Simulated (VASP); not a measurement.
# BiBrO: what each functional gives, and what it costs, part 2 of 2

Wanted: bands and gap of BiBrO from one functional after another. LASPH is on for some levels and off for others; the table marks which. The start is a cell from a database of measured crystal structures.

VASP 6.6.1, plane waves and PAW; the level of theory is named at each step.

So far, least gap on mesh and path (eV): step 2 (bands, level LDA, k 4×4×2) 2.02; step 3 (bands, level PBEsol, k 4×4×2) 2.06; step 4 (bands, level r2SCAN, k 4×4×2) 2.54; step 6 (bands, level AM05, k 4×4×2) 2.13; step 7 (bands, level LAK, k 4×4×2) 2.82.

The database entry behind the starting cell differs from later determinations by our own check (0.1 to 0.3 % short, probably kX units), so it need not match the best structure at ambient conditions.

## (9) Bands with HSE06, k 4×4×2

This step: HSE06; plane waves and PAW (Bi_d, Br, O) (VASP 6.6.1).

HSE06 mixes in a quarter of exact exchange at short range, at far higher cost; in semiconductors this cures much of the gap error, while metals seldom gain.

Input file INCAR:

```
SYSTEM = BiBrO
PREC = Accurate
ENCUT = 520
EDIFF = 1E-06
NELM = 100
ISMEAR = 0
SIGMA = 0.02
LREAL = .FALSE.
ALGO = Normal
LHFCALC = .TRUE.
AEXX = 0.25
GGA = PE
HFSCREEN = 0.2
LASPH = .TRUE.
NBANDS = 34
PRECFOCK = Fast
LORBIT = 11
LWAVE = .FALSE.
LCHARG = .FALSE.
KPAR = 4
```

Input file POSCAR:

```
BiBrO
1.0
    3.9160000000      0.0000000000      0.0000000000
    0.0000000000      3.9160000000      0.0000000000
    0.0000000000      0.0000000000      8.0770000000
Bi Br O
2 2 2
Direct
    0.0000000000      0.5000000000      0.1540000000
    0.5000000000      0.0000000000      0.8460000000
    0.0000000000      0.5000000000      0.6530000000
    0.5000000000      0.0000000000      0.3470000000
    0.0000000000      0.0000000000      0.0000000000
    0.5000000000      0.5000000000      0.0000000000
```

Input file KPOINTS:

```
Automatic mesh
0
Gamma
4 4 2
0 0 0
```

Input file KPOINTS_OPT:

```
Line mode
6
Line-mode
Reciprocal
  0.00000000   0.00000000   0.00000000 GAMMA
  0.00000000   0.50000000   0.00000000 X

  0.00000000   0.50000000   0.00000000 X
  0.50000000   0.50000000   0.00000000 M

  0.50000000   0.50000000   0.00000000 M
  0.00000000   0.00000000   0.00000000 GAMMA

  0.00000000   0.00000000   0.00000000 GAMMA
  0.00000000   0.00000000   0.50000000 Z

  0.00000000   0.00000000   0.50000000 Z
  0.00000000   0.50000000   0.50000000 R

  0.00000000   0.50000000   0.50000000 R
  0.50000000   0.50000000   0.50000000 A

  0.50000000   0.50000000   0.50000000 A
  0.00000000   0.00000000   0.50000000 Z

  0.00000000   0.50000000   0.00000000 X
  0.00000000   0.50000000   0.50000000 R

  0.50000000   0.50000000   0.00000000 M
  0.50000000   0.50000000   0.50000000 A
```

The projector-augmented-wave data sets are Bi_d, Br and O (PBE family, release 64).

The WAVECAR or CHGCAR of an earlier step is read.

On the command line:

```sh
mpirun -np 8 vasp_std
```

Run time: 21 min. Hardware: 8 MPI ranks of Intel Xeon Platinum 8259CL at 2.50GHz (Skylake/Cascade Lake), shared host; peak memory 3 GiB; 2.5 h of CPU time.

The k-mesh is coarse for exact exchange; levels may shift by about 0.1 eV on a finer one.

Electronic bands along the path, in eV, zero at the valence-band top; v1 is the highest filled band, c1 the lowest empty one:

```csv
point,v4,v3,v2,v1,c1,c2,c3,c4
Γ,-1.26,-0.94,-0.94,-0.76,3.30,4.22,6.02,6.02
0.40 of the way,-0.83,-0.71,-0.53,-0.36,4.50,4.90,5.35,5.83
X,-0.71,-0.71,-0.18,-0.18,5.36,5.36,5.93,5.93
0.60 of the way,-1.26,-1.26,-1.13,-1.13,4.80,4.80,6.11,6.11
M,-1.39,-1.39,-0.98,-0.98,4.29,4.29,6.23,6.23
0.60 of the way,-1.02,-0.54,-0.39,-0.16,4.47,5.38,5.39,6.40
Γ,-1.26,-0.94,-0.94,-0.76,3.30,4.22,6.02,6.02
0.40 of the way,-1.32,-0.81,-0.81,-0.57,3.20,3.97,5.95,5.95
Z,-1.20,-0.64,-0.64,-0.25,3.06,3.48,5.84,5.84
0.40 of the way,-1.29,-0.59,-0.51,-0.40,4.21,4.58,5.85,5.90
R,-0.72,-0.72,-0.15,-0.15,5.17,5.17,5.99,5.99
0.40 of the way,-1.15,-1.15,-0.44,-0.44,4.64,4.64,6.36,6.36
A,-1.46,-1.46,-1.35,-1.35,5.00,5.00,6.48,6.48
0.40 of the way,-1.57,-1.44,-0.68,-0.36,3.87,5.68,5.95,6.66
Z,-1.20,-0.64,-0.64,-0.25,3.06,3.48,5.84,5.84
jump to X,-0.71,-0.71,-0.18,-0.18,5.36,5.36,5.93,5.93
0.60 of the way,-0.71,-0.71,-0.16,-0.16,5.23,5.23,5.97,5.97
R,-0.72,-0.72,-0.15,-0.15,5.17,5.17,5.99,5.99
jump to M,-1.39,-1.39,-0.98,-0.98,4.29,4.29,6.23,6.23
0.40 of the way,-1.46,-1.46,-1.10,-1.10,4.51,4.51,6.32,6.32
A,-1.46,-1.46,-1.35,-1.35,5.00,5.00,6.48,6.48
```

Of the projections kept (Bi, Br, O), the largest for each band there; the rest of the weight can lie on other orbitals:

```csv
point,v4,v3,v2,v1,c1,c2,c3,c4
Γ,Br 0.91,Br 0.88,Br 0.88,Br 0.79,Bi 0.79,Bi 0.72,Bi 0.74,Bi 0.74
X,Br 0.98,Br 0.98,Br 0.49,Br 0.49,Bi 0.55,Bi 0.55,Bi 0.79,Bi 0.79
M,Br 0.70,Br 0.70,Br 0.83,Br 0.83,Bi 0.68,Bi 0.68,Bi 0.66,Bi 0.66
Γ,Br 0.91,Br 0.88,Br 0.88,Br 0.79,Bi 0.79,Bi 0.72,Bi 0.74,Bi 0.74
Z,O 0.69,Br 0.91,Br 0.91,Br 0.87,Bi 0.78,Bi 0.86,Bi 0.78,Bi 0.78
R,Br 0.98,Br 0.98,Br 0.55,Br 0.55,Bi 0.58,Bi 0.58,Bi 0.78,Bi 0.78
```

The gap is 3.06 eV, indirect. Against LDA that is +1.04 eV; this run took 19 times the core time, on fewer points of the path.

## (10) Bands with HSEsol, k 4×4×2

This step: HSEsol; plane waves and PAW (Bi_d, Br, O) (VASP 6.6.1).

HSEsol is the screened hybrid built on PBEsol.

INCAR, as its differences from that of step 9:

```diff
@@ -11,3 +11,3 @@
 AEXX = 0.25
-GGA = PE
+GGA = PS
 HFSCREEN = 0.2
```

POSCAR is that of step 9.

KPOINTS is that of step 9.

KPOINTS_OPT is that of step 9.

On the command line:

```sh
mpirun -np 8 vasp_std
```

Elapsed: 20 min, on 8 MPI ranks; peak memory 3 GiB.

Electronic bands along the path, in eV, zero at the valence-band top; v1 is the highest filled band, c1 the lowest empty one:

```csv
point,v4,v3,v2,v1,c1,c2,c3,c4
Γ,-1.25,-0.94,-0.94,-0.77,3.20,4.13,5.94,5.94
0.40 of the way,-0.83,-0.73,-0.52,-0.35,4.42,4.81,5.26,5.75
X,-0.70,-0.70,-0.18,-0.18,5.28,5.28,5.86,5.86
0.60 of the way,-1.26,-1.26,-1.13,-1.13,4.73,4.73,6.03,6.03
M,-1.39,-1.39,-0.98,-0.98,4.21,4.21,6.14,6.14
0.60 of the way,-1.02,-0.55,-0.38,-0.15,4.38,5.29,5.31,6.33
Γ,-1.25,-0.94,-0.94,-0.77,3.20,4.13,5.94,5.94
0.40 of the way,-1.34,-0.80,-0.80,-0.58,3.10,3.88,5.88,5.88
Z,-1.22,-0.62,-0.62,-0.24,2.97,3.35,5.76,5.76
0.40 of the way,-1.29,-0.58,-0.51,-0.41,4.12,4.48,5.77,5.83
R,-0.71,-0.71,-0.16,-0.16,5.08,5.08,5.91,5.91
0.40 of the way,-1.15,-1.15,-0.44,-0.44,4.56,4.56,6.29,6.29
A,-1.46,-1.46,-1.35,-1.35,4.93,4.93,6.40,6.40
0.40 of the way,-1.57,-1.45,-0.68,-0.35,3.78,5.60,5.89,6.59
Z,-1.22,-0.62,-0.62,-0.24,2.97,3.35,5.76,5.76
jump to X,-0.70,-0.70,-0.18,-0.18,5.28,5.28,5.86,5.86
0.60 of the way,-0.70,-0.70,-0.17,-0.17,5.15,5.15,5.89,5.89
R,-0.71,-0.71,-0.16,-0.16,5.08,5.08,5.91,5.91
jump to M,-1.39,-1.39,-0.98,-0.98,4.21,4.21,6.14,6.14
0.40 of the way,-1.46,-1.46,-1.10,-1.10,4.43,4.43,6.23,6.23
A,-1.46,-1.46,-1.35,-1.35,4.93,4.93,6.40,6.40
```

Of the projections kept (Bi, Br, O), the largest for each band there; the rest of the weight can lie on other orbitals:

```csv
point,v4,v3,v2,v1,c1,c2,c3,c4
Γ,Br 0.91,Br 0.87,Br 0.87,Br 0.79,Bi 0.78,Bi 0.71,Bi 0.73,Bi 0.73
X,Br 0.98,Br 0.98,Br 0.49,Br 0.49,Bi 0.54,Bi 0.54,Bi 0.78,Bi 0.78
M,Br 0.70,Br 0.70,Br 0.83,Br 0.83,Bi 0.67,Bi 0.67,Bi 0.66,Bi 0.66
Γ,Br 0.91,Br 0.87,Br 0.87,Br 0.79,Bi 0.78,Bi 0.71,Bi 0.73,Bi 0.73
Z,O 0.69,Br 0.91,Br 0.91,Br 0.87,Bi 0.77,Bi 0.86,Bi 0.78,Bi 0.78
R,Br 0.98,Br 0.98,Br 0.55,Br 0.55,Bi 0.58,Bi 0.58,Bi 0.78,Bi 0.78
```

The gap is 2.97 eV, indirect. Against LDA that is +0.95 eV; this run took 17 times the core time, on fewer points of the path.

## (11) Bands with PBE0, k 4×4×2

This step: PBE0; plane waves and PAW (Bi_d, Br, O) (VASP 6.6.1).

PBE0 keeps a quarter of exact exchange at all ranges; it tends to overshoot small gaps.

INCAR, as its differences from that of step 10:

```diff
@@ -11,4 +11,3 @@
 AEXX = 0.25
-GGA = PS
-HFSCREEN = 0.2
+GGA = PE
 LASPH = .TRUE.
@@ -16,2 +15,3 @@
 PRECFOCK = Fast
+HFRCUT = -1
 LORBIT = 11
```

POSCAR is that of step 10.

KPOINTS is that of step 10.

KPOINTS_OPT is that of step 10.

On the command line:

```sh
mpirun -np 8 vasp_std
```

The job ended after 17 min (8 MPI ranks; peak memory 2.3 GiB).

The k-mesh is coarse for unscreened exact exchange, which converges slowly with it.

Electronic bands along the path, in eV, zero at the valence-band top; v1 is the highest filled band, c1 the lowest empty one:

```csv
point,v4,v3,v2,v1,c1,c2,c3,c4
Γ,-1.29,-0.98,-0.98,-0.78,3.96,4.90,6.71,6.71
0.40 of the way,-0.87,-0.74,-0.55,-0.36,5.17,5.58,6.02,6.52
X,-0.74,-0.74,-0.19,-0.19,6.03,6.03,6.62,6.62
0.60 of the way,-1.29,-1.29,-1.16,-1.16,5.48,5.48,6.80,6.80
M,-1.42,-1.42,-1.01,-1.01,4.96,4.96,6.91,6.91
0.60 of the way,-1.05,-0.56,-0.40,-0.15,5.13,6.05,6.08,7.09
Γ,-1.29,-0.98,-0.98,-0.78,3.96,4.90,6.71,6.71
0.40 of the way,-1.36,-0.84,-0.84,-0.59,3.86,4.64,6.65,6.65
Z,-1.24,-0.66,-0.66,-0.25,3.72,4.13,6.53,6.53
0.40 of the way,-1.32,-0.62,-0.53,-0.42,4.87,5.25,6.54,6.59
R,-0.74,-0.74,-0.16,-0.16,5.84,5.84,6.68,6.68
0.40 of the way,-1.18,-1.18,-0.45,-0.45,5.30,5.30,7.06,7.06
A,-1.49,-1.49,-1.39,-1.39,5.69,5.69,7.17,7.17
0.40 of the way,-1.61,-1.48,-0.71,-0.36,4.52,6.37,6.65,7.36
Z,-1.24,-0.66,-0.66,-0.25,3.72,4.13,6.53,6.53
jump to X,-0.74,-0.74,-0.19,-0.19,6.03,6.03,6.62,6.62
0.60 of the way,-0.74,-0.74,-0.17,-0.17,5.90,5.90,6.66,6.66
R,-0.74,-0.74,-0.16,-0.16,5.84,5.84,6.68,6.68
jump to M,-1.42,-1.42,-1.01,-1.01,4.96,4.96,6.91,6.91
0.40 of the way,-1.49,-1.49,-1.13,-1.13,5.18,5.18,7.00,7.00
A,-1.49,-1.49,-1.39,-1.39,5.69,5.69,7.17,7.17
```

Of the projections kept (Bi, Br, O), the largest for each band there; the rest of the weight can lie on other orbitals:

```csv
point,v4,v3,v2,v1,c1,c2,c3,c4
Γ,Br 0.91,Br 0.88,Br 0.88,Br 0.79,Bi 0.79,Bi 0.72,Bi 0.74,Bi 0.74
X,Br 0.98,Br 0.98,Br 0.49,Br 0.49,Bi 0.55,Bi 0.55,Bi 0.79,Bi 0.79
M,Br 0.70,Br 0.70,Br 0.82,Br 0.82,Bi 0.68,Bi 0.68,Bi 0.67,Bi 0.67
Γ,Br 0.91,Br 0.88,Br 0.88,Br 0.79,Bi 0.79,Bi 0.72,Bi 0.74,Bi 0.74
Z,O 0.69,Br 0.91,Br 0.91,Br 0.87,Bi 0.78,Bi 0.86,Bi 0.78,Bi 0.78
R,Br 0.98,Br 0.98,Br 0.55,Br 0.55,Bi 0.58,Bi 0.58,Bi 0.78,Bi 0.78
```

The gap is 3.72 eV, indirect. Against LDA that is +1.70 eV; this run took 15 times the core time, on fewer points of the path.

## (12) Bands with PBEsol + SOC

This step: PBEsol, spin-orbit coupling; plane waves and PAW (Bi_d, Br, O) (VASP 6.6.1).

Spin-orbit coupling needs spinors and the noncollinear program, where each band holds one electron.

Input file INCAR:

```
SYSTEM = BiBrO
PREC = Accurate
ENCUT = 520
EDIFF = 1E-06
NELM = 100
ISMEAR = 0
SIGMA = 0.02
LREAL = .FALSE.
ALGO = Normal
GGA = PS
LNONCOLLINEAR = .TRUE.
MAGMOM = 0 0 0 0 0 0 0 0 0 0 0 0 0 0 0 0 0 0
NBANDS = 68
GGA_COMPAT = .FALSE.
LASPH = .TRUE.
LSORBIT = .TRUE.
LORBIT = 11
LWAVE = .FALSE.
LCHARG = .FALSE.
KPAR = 4
NCORE = 2
```

POSCAR is that of step 11.

KPOINTS is that of step 11.

KPOINTS_OPT, as its differences from that of step 11:

```diff
@@ -1,3 +1,3 @@
 Line mode
-6
+16
 Line-mode
```

On the command line:

```sh
mpirun -np 8 vasp_ncl
```

Run time: 3.5 min. Hardware: 8 MPI ranks; peak memory 3 GiB; 28 min of CPU time.

LASPH is switched on together with spin-orbit coupling, so the change from the scalar run holds both. VASP adds spin-orbit coupling inside the spheres on scalar-relativistic partial waves, which describe the 6p1/2 states imperfectly, so such gaps can be off by a tenth of an eV or more.

The electronic bands at the labelled points (eV, zero at the valence-band top; v1 is the highest filled band, c1 the lowest empty one):

```csv
point,v4,v3,v2,v1,c1,c2,c3,c4
Γ,-0.67,-0.67,-0.62,-0.62,2.01,2.01,2.56,2.56
0.47 of the way,-0.35,-0.35,-0.18,-0.18,2.90,2.90,3.30,3.30
X,-0.16,-0.16,-0.16,-0.16,3.51,3.51,3.51,3.51
0.47 of the way,-0.90,-0.90,-0.89,-0.89,3.20,3.20,3.82,3.82
M,-0.82,-0.82,-0.82,-0.82,2.95,2.95,2.95,2.95
0.53 of the way,-0.37,-0.37,-0.24,-0.24,2.74,2.74,3.87,3.87
Γ,-0.67,-0.67,-0.62,-0.62,2.01,2.01,2.56,2.56
0.47 of the way,-0.50,-0.50,-0.40,-0.40,1.90,1.90,2.34,2.34
Z,-0.37,-0.37,-0.14,-0.14,1.84,1.84,1.95,1.95
0.47 of the way,-0.38,-0.38,-0.26,-0.26,2.92,2.92,3.14,3.14
R,-0.12,-0.12,-0.12,-0.12,3.42,3.42,3.42,3.42
0.47 of the way,-0.56,-0.56,-0.42,-0.42,2.94,2.94,3.53,3.53
A,-1.14,-1.14,-1.14,-1.14,3.51,3.51,3.51,3.51
0.47 of the way,-0.46,-0.46,-0.27,-0.27,2.48,2.48,4.16,4.16
Z,-0.37,-0.37,-0.14,-0.14,1.84,1.84,1.95,1.95
jump to X,-0.16,-0.16,-0.16,-0.16,3.51,3.51,3.51,3.51
0.53 of the way,-0.14,-0.14,-0.14,-0.14,3.46,3.46,3.46,3.46
R,-0.12,-0.12,-0.12,-0.12,3.42,3.42,3.42,3.42
jump to M,-0.82,-0.82,-0.82,-0.82,2.95,2.95,2.95,2.95
0.47 of the way,-0.98,-0.98,-0.98,-0.98,3.19,3.19,3.19,3.19
A,-1.14,-1.14,-1.14,-1.14,3.51,3.51,3.51,3.51
```

Of the projections kept (Bi, Br, O), the largest for each band there; the rest of the weight can lie on other orbitals:

```csv
point,v4,v3,v2,v1,c1,c2,c3,c4
Γ,Br 0.88,Br 0.88,Br 0.84,Br 0.84,Bi 0.75,Bi 0.75,Bi 0.60,Bi 0.60
X,Br 0.53,Br 0.53,Br 0.53,Br 0.53,Bi 0.56,Bi 0.56,Bi 0.56,Bi 0.56
M,Br 0.81,Br 0.81,Br 0.81,Br 0.81,Bi 0.62,Bi 0.62,Bi 0.62,Bi 0.62
Γ,Br 0.88,Br 0.88,Br 0.84,Br 0.84,Bi 0.75,Bi 0.75,Bi 0.60,Bi 0.60
Z,Br 0.91,Br 0.91,Br 0.88,Br 0.88,Bi 0.73,Bi 0.73,Bi 0.76,Bi 0.76
R,Br 0.60,Br 0.60,Br 0.60,Br 0.60,Bi 0.56,Bi 0.56,Bi 0.56,Bi 0.56
```

The gap is 1.82 eV, indirect. Against PBEsol that is -0.24 eV; this run took 3.2 times the core time.

## (13) Bands with TB-mBJ + SOC

This step: TB-mBJ, spin-orbit coupling; plane waves and PAW (Bi_d, Br, O) (VASP 6.6.1).

INCAR, as its differences from that of step 12:

```diff
@@ -4,3 +4,3 @@
 EDIFF = 1E-06
-NELM = 100
+NELM = 150
 ISMEAR = 0
@@ -9,3 +9,4 @@
 ALGO = Normal
-GGA = PS
+METAGGA = MBJ
+LASPH = .TRUE.
 LNONCOLLINEAR = .TRUE.
@@ -14,3 +15,2 @@
 GGA_COMPAT = .FALSE.
-LASPH = .TRUE.
 LSORBIT = .TRUE.
```

POSCAR is that of step 12.

KPOINTS is that of step 12.

KPOINTS_OPT is that of step 12.

On the command line:

```sh
mpirun -np 8 vasp_ncl
```

The job ended after 22 min (8 MPI ranks; peak memory 3.5 GiB).

EDIFF was not reached within NELM cycles, so the run counts as unconverged.

## (14) The ladder as a table

This step: ladder of functionals on one cell; plane waves and PAW (VASP 6.6.1).

This step runs nothing: it gathers the runs above.

A gap of 0 means none; cost is the wall time of each run, as given at its step, times its ranks, without the set-up around it; LASPH differs between rows, which moves results and costs too. Results by level, by row:

```csv
level,gap (eV),least direct gap (eV),pressure (GPa),cost (core minutes),LASPH
LDA,2.02,2.202,-2.17,9.07,off
PBEsol,2.063,2.263,0.1,8.67,off
r2SCAN,2.539,2.754,1.77,24,on
AM05,2.126,2.322,0.7,8.67,off
LAK,2.821,3.035,5.71,25.2,on
HSE06,3.062,3.31,-,168,on
HSEsol,2.966,3.204,-,157,on
PBE0,3.724,3.976,-,139,on
PBEsol + SOC,1.823,1.973,0.4,27.7,on
```

## (15) What came out

```
gap, LDA          : 2.02 eV
gap, PBEsol       : 2.06 eV
gap, r2SCAN       : 2.54 eV
gap, AM05         : 2.13 eV
gap, LAK          : 2.82 eV
gap, HSE06        : 3.06 eV
gap, HSEsol       : 2.97 eV
gap, PBE0         : 3.72 eV
gap, PBEsol + SOC : 1.82 eV
```

**Reading.** For BiBrO, without spin-orbit coupling, the functional decides between a gap of 2.02 eV (LDA) and 3.72 eV (PBE0), while across these levels the cost spans a factor of 19. HSE06 moves the gap by +1.00 eV from PBEsol, at about 19 times the core time, though on fewer points of the path. PBE0 and HSE06 hold the same share of exact exchange; keeping its long-range part moves the gap by +0.66 eV, a figure that converges slowly with the mesh. Spin-orbit coupling changes the PBEsol gap by -0.24 eV. Adding the spin-orbit shift of PBEsol (-0.24 eV) to levels run without it gives estimates of 2.82 eV for HSE06, 2.73 eV for HSEsol and 3.48 eV for PBE0; the shift need not carry over unchanged. All levels use one geometry and one mesh, kept coarse to afford the hybrids, so no gap here is fully converged. Costs come from a shared host, and the hybrids use PRECFOCK = Fast. Not obtained: TB-mBJ, because the run did not converge. Not obtained: TB-mBJ + SOC, because the run did not converge. These are single-particle gaps of a static lattice, without excitons or temperature. LASPH is on for some levels and off for others, so differences between them are not the functional's alone. The spin-orbit shifts include the switch to LASPH.

[Lines on the potential files, build, host, timing and source positions are cut from VASP's logs without a mark.]

[Logs are printed without paths, hosts, clocks, repeated set-up lines and the standing remarks that a program may print on its own settings, such as how far it seeks lower states.]

[Hosts, paths, dates, database ids (printed as entryN), source tags and the programs' standing remarks are cut or masked in the printed files.]

[A measured line is paired with the nearest computed mode of its activity, which favours agreement.]

[In band tables of VASP the shares of atoms and orbitals are scaled to a sum of 1 inside the atoms' spheres.]
